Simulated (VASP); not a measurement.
Na3Ga, 4 atoms in the cell. It takes space group Fm-3m (No. 225, cubic). Conventional cell: a = 7.651 Å, b = 7.651 Å, c = 7.651 Å, α = 90.00°, β = 90.00°, γ = 90.00°. Na (site symmetry -43m) has 4 Na at 3.31 Å and 4 Ga at 3.31 Å as nearest neighbours. Na (site symmetry m-3m) is surrounded by 8 Na at 3.31 Å. Ga (site symmetry m-3m) has 8 Na at 3.31 Å as nearest neighbours. The cell comes from a database or a generator and needn't be the stable form of this composition.

| Item | Value |
| --- | --- |
| Program | VASP 6.6.1 |
| Task | single point |
| Functional | PBE |
| Potentials or basis | VASP PAW PBE potentials, release 64 (Na_pv, Ga_d) |
| Cutoff | 520 eV |
| k mesh | 10 × 10 × 10 |
| Occupations | gaussian, width 0.1 eV |
| Spin | no spin polarisation |
| Dipole correction | no |
| Further INCAR settings | ALGO = Fast; EDIFF = 1e-07; NBANDS = 25 |

Potentials or basis: VASP PAW PBE potentials, release 64 (Na_pv, Ga_d).

Run with:

```sh
$ cat potpaw_PBE.64/Na_pv/POTCAR potpaw_PBE.64/Ga_d/POTCAR > POTCAR
$ mpirun -np 1 vasp_std > vasp.out
```

Hardware: 1 thread of Intel(R) Xeon(R) Platinum 8488C (Sapphire Rapids) (shared host).

Problem. How long does it take, and how much memory?

Solution. Wall time 110 s on 1 thread of Intel(R) Xeon(R) Platinum 8488C (Sapphire Rapids), on a shared host, peak memory 0.3 GiB. Counts: scf iterations 14, k points 47.
